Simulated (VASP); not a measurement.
# LuSe (Fm-3m) in VASP: relaxation of the atoms with r2SCAN

Aim: the relaxation of the atoms of LuSe with r2SCAN.

Everything below comes from runs of VASP 6.6.1. Logs are shortened: lines on timing, memory, paths and dates and some standing lists are left out, and cuts for length are marked.

## (1) The cell of the first run

The structure is cubic, space group Fm-3m (No. 225). Conventional cell: a = 5.493 Å, b = 5.493 Å, c = 5.493 Å, α = 90.00°, β = 90.00°, γ = 90.00°. Lu (site symmetry m-3m) has 6 Se at 2.75 Å within 3.6 Å. Within 3.6 Å of Se (site symmetry m-3m) lie 6 Lu at 2.75 Å.

## (2) Relaxation of the atoms, r2SCAN

POSCAR reads:

```
LuSe
1.0
    0.0000000000      2.7465479300      2.7465479300
    2.7465479300      0.0000000000      2.7465479300
    2.7465479300      2.7465479300      0.0000000000
Lu Se
1 1
Direct
    0.0000000000      0.0000000000      0.0000000000
    0.5000000000      0.5000000000      0.5000000000
```

INCAR.step1 reads:

```
PREC = Accurate
ENCUT = 520
ISMEAR = -1
SIGMA = 0.1
LREAL = False
LASPH = True
NELM = 60
GGA = PE
ALGO = Normal
EDIFF = 1E-4
LWAVE = True
LCHARG = False
```

INCAR.step2 reads:

```
PREC = Accurate
ENCUT = 520
EDIFF = 1E-6
ISMEAR = -1
SIGMA = 0.1
LREAL = False
LASPH = True
NELM = 60
ALGO = Normal
ISIF = 2
LWAVE = False
LCHARG = False
METAGGA = R2SCAN
LMIXTAU = True
IBRION = 2
NSW = 50
EDIFFG = -0.01
ISTART = 1
```

KPOINTS reads:

```
regular mesh
0
Gamma
  10 10 10
```

Potentials or basis: VASP PAW PBE potentials, release 64 (Lu, Se).

Started as:

```
> cat potpaw_PBE.64/Lu/POTCAR potpaw_PBE.64/Se/POTCAR > POTCAR
> cp INCAR.step1 INCAR
> mpirun -np 1 vasp_std > vasp.out
> cp INCAR.step2 INCAR
> mpirun -np 1 vasp_std > vasp.out
```

OUTCAR:

```text
PREC = Accurate
   ENCUT = 520
   EDIFF = 1E-6
   ISMEAR = -1
   LREAL = False
   LASPH = True
   NELM = 60
   ISIF = 2
   METAGGA = R2SCAN
   IBRION = 2
   NSW = 50
   EDIFFG = -0.01
   ISTART = 1

 ion  position               nearest neighbor table
   1  0.000  0.000  0.000-   2 2.75   2 2.75   2 2.75   2 2.75   2 2.75   2 2.75
   2  0.500  0.500  0.500-   1 2.75   1 2.75   1 2.75   1 2.75   1 2.75   1 2.75

  LATTYP: Found a face centered cubic cell.
 ALAT       =     5.4930958600

  Lattice vectors:

 A1 = (   0.0000000000,   2.7465479300,   2.7465479300)
 A2 = (   2.7465479300,   0.0000000000,   2.7465479300)
 A3 = (   2.7465479300,   2.7465479300,   0.0000000000)

Analysis of symmetry for initial positions (statically):
=====================================================================
 Subroutine PRICEL returns:
 Original cell was already a primitive cell.

 Routine SETGRP: Setting up the symmetry group for a
 face centered cubic supercell.

 Subroutine GETGRP returns: Found 48 space group operations
 (whereof 48 operations were pure point group operations)
 out of a pool of 48 trial point group operations.

The static configuration has the point symmetry O_h .

Analysis of symmetry for dynamics (positions and initial velocities):
=====================================================================
 Subroutine PRICEL returns:
 Original cell was already a primitive cell.

 Routine SETGRP: Setting up the symmetry group for a
 face centered cubic supercell.

 Subroutine GETGRP returns: Found 48 space group operations
 (whereof 48 operations were pure point group operations)
 out of a pool of 48 trial point group operations.

The dynamic configuration has the point symmetry O_h .

 Subroutine INISYM returns: Found 48 space group operations
 (whereof 48 operations are pure point group operations),
 and found     1 'primitive' translations

----------------------------------------------------------------------------------------

                                     Primitive cell

  volume of cell :      41.4373

  direct lattice vectors                    reciprocal lattice vectors
[... 80 lines left out ...]
   ICHARG =      0    charge: 1-file 2-atom 10-const
   ISPIN  =      1    spin polarized calculation?
   LNONCOLLINEAR =      F non collinear calculations
   LSORBIT =      F    spin-orbit coupling
   LASPH  =      T    aspherical Exc in radial PAW
   ENCUT  =  520.0 eV  38.22 Ry    6.18 a.u.   7.22  7.22  7.22*2*pi/ulx,y,z
   NELM   =     60;   NELMIN=  2; NELMDL=  0     # of ELM steps
   EDIFF  = 0.1E-05   stopping-criterion for ELM
   LREAL  =      F    real-space projection
   EDIFFG = -.1E-01   stopping-criterion for IOM
   NSW    =     50    number of steps for IOM
   IBRION =      2    ionic relax: 0-MD 1-quasi-New 2-CG
   NFREE  =      1    steps in history (QN), initial steepest desc. (CG)
   ISIF   =      2    stress and relaxation
   ISYM   =      2    0-nonsym 1-usesym 2-fastsym
   POTIM  = 0.5000    time-step for ionic-motion
   TEBEG  =    0.0;   TEEND  =   0.0 temperature during run
   PSTRESS=    0.0 pullay stress
   NELECT =      31.0000    total number of electrons
   NUPDOWN=      -1.0000    fix difference up-down
   EMIN   =  10.00;   EMAX   =-10.00  energy-range for DOS
   EFERMI =   0.00;   METHOD = LEGACY
   ISMEAR =    -1;   SIGMA  =   0.10  broadening in eV -4-tet -1-fermi 0-gaus
   EFERMI_NEDOS =   21; number of points for ismear=-14 and -15
   IALGO  =     38    algorithm
   IMIX   =      4    mixing-type and parameters
     AMIX     =   0.40;   BMIX     =  1.00
     AMIX_MAG =   1.60;   BMIX_MAG =  1.00
  volume/ion in A,a.u.               =      20.72       139.82
  Fermi-wavevector in a.u.,A,eV,Ry     =   1.486158  2.808431 30.050706  2.208665
  Thomas-Fermi vector in A             =   2.599479
   LORBIT       =      0    0 simple, 1 ext, 2 COOP (PROOUT), +10 PAW based schemes
   METAGGA = R2SCAN    functional components
   LHFCALC =     F    Hartree Fock is set to
   AEXX    =    0.0000 exact exchange contribution
   IVDW    =     0    specifies the selected vdW correction
   LEPSILON=     F    determine dielectric tensor
   LRPA    =     F    only Hartree local field effects (RPA)
 conjugate gradient relaxation of ions
 non-spin polarized calculation
  energy-cutoff  :      520.00
  volume of cell :       41.44
 maximum number of plane-waves:      1139
 NGX is ok and might be reduce to    30
   NGX = 15   NGY = 15   NGZ = 15

 number of electron      31.0000003 magnetization

 Free energy of the ion-electron system (eV)
  ---------------------------------------------------
  ext. energy  EPLUGINS =         0.00000000
  ---------------------------------------------------
  free energy    TOTEN  =       -55.84963639 eV

  energy without entropy =      -55.82010891  energy(sigma->0) =      -55.83487265

 E-fermi :   6.4331     XC(G=0): -12.0592

 val. band max:        6.3402003296   @ k =   0.1000   0.0000   0.0000
 cond. band min:       6.4356333156   @ k =  -0.1000   0.1000   0.0000
 fundamental gap:      0.0954329860
 Fermi energy:         6.4330834568

 k-point     1 :       0.0000    0.0000    0.0000
  band No.  band energies     occupation
      1     -52.8081      2.00000
      2     -22.8385      2.00000
      3     -22.8384      2.00000
      4     -22.8384      2.00000
      5     -10.5759      2.00000
      6      -0.2503      2.00000
[... 505 lines left out ...]
      6      -0.7234      2.00000
[... 11 lines left out ...]
     18       9.0705      0.00000
     19      10.1705      0.00000

 [... further k-points ...]

------------------------ aborting loop because EDIFF is reached ----------------------------------------

  FORCE on cell =-STRESS in cart. coord.  units (eV):
  Direction    XX          YY          ZZ          XY          YZ          ZX
  --------------------------------------------------------------------------------------
  -------------------------------------------------------------------------------------
  Total        1.8491332      1.8491332      1.8491332      0.0000000      0.0000000     -0.0000000
  in kB       71.4969023     71.4969023     71.4969023      0.0000000      0.0000000     -0.0000000
  external PRESSURE =      71.4969023 kB  Pullay stress =       0.0000000 kB

 VOLUME and BASIS-vectors are now :
 -----------------------------------------------------------------------------
  energy-cutoff  :      520.00
  volume of cell :       41.44
      direct lattice vectors                 reciprocal lattice vectors
     0.000000000  2.746547930  2.746547930    -0.182046705  0.182046705  0.182046705
     2.746547930  0.000000000  2.746547930     0.182046705 -0.182046705  0.182046705
     2.746547930  2.746547930  0.000000000     0.182046705  0.182046705 -0.182046705

 POSITION                                       TOTAL-FORCE (eV/Angst)
 -----------------------------------------------------------------------------------
      0.00000      0.00000      0.00000         0.000000      0.000000     -0.000000
      2.74655      2.74655      2.74655         0.000000      0.000000      0.000000
 -----------------------------------------------------------------------------------
    total drift:                               -0.000000      0.000000      0.000000

  FREE ENERGIE OF THE ION-ELECTRON SYSTEM (eV)
  ---------------------------------------------------
  free  energy   TOTEN  =       -55.8496363887 eV

  energy  without entropy=      -55.8201089091  energy(sigma->0) =      -55.83487265

 reached required accuracy - stopping structural energy minimisation
```

Wall time 3.2 min (1 thread of Intel Xeon 8259CL, shared host); peak memory 0.21 GiB.

Results:

| Item | Value |
| --- | --- |
| Free energy | -55.8496 eV |
| Pressure after relaxing | 7.1 GPa |
| Band gap on the k mesh | zero (an odd number of electrons rules out a gap without spin polarisation) |

Final structure:
```yaml
crystal:
  lattice:
    - [0.00000, 2.74655, 2.74655]
    - [2.74655, 0.00000, 2.74655]
    - [2.74655, 2.74655, 0.00000]
  atoms:
    - { symbol: Lu, position: [0.00000, 0.00000, 0.00000] }
    - { symbol: Se, position: [0.50000, 0.50000, 0.50000] }
```

Caveat: the relaxation stopped at its first step, so nothing moved; the PAW data sets were made with another functional, which shifts forces and pressure a little; spin-orbit coupling is left out, which moves the levels of the heavy elements.

The gap in the log of VASP goes by the Fermi energy; the results here count the filled bands.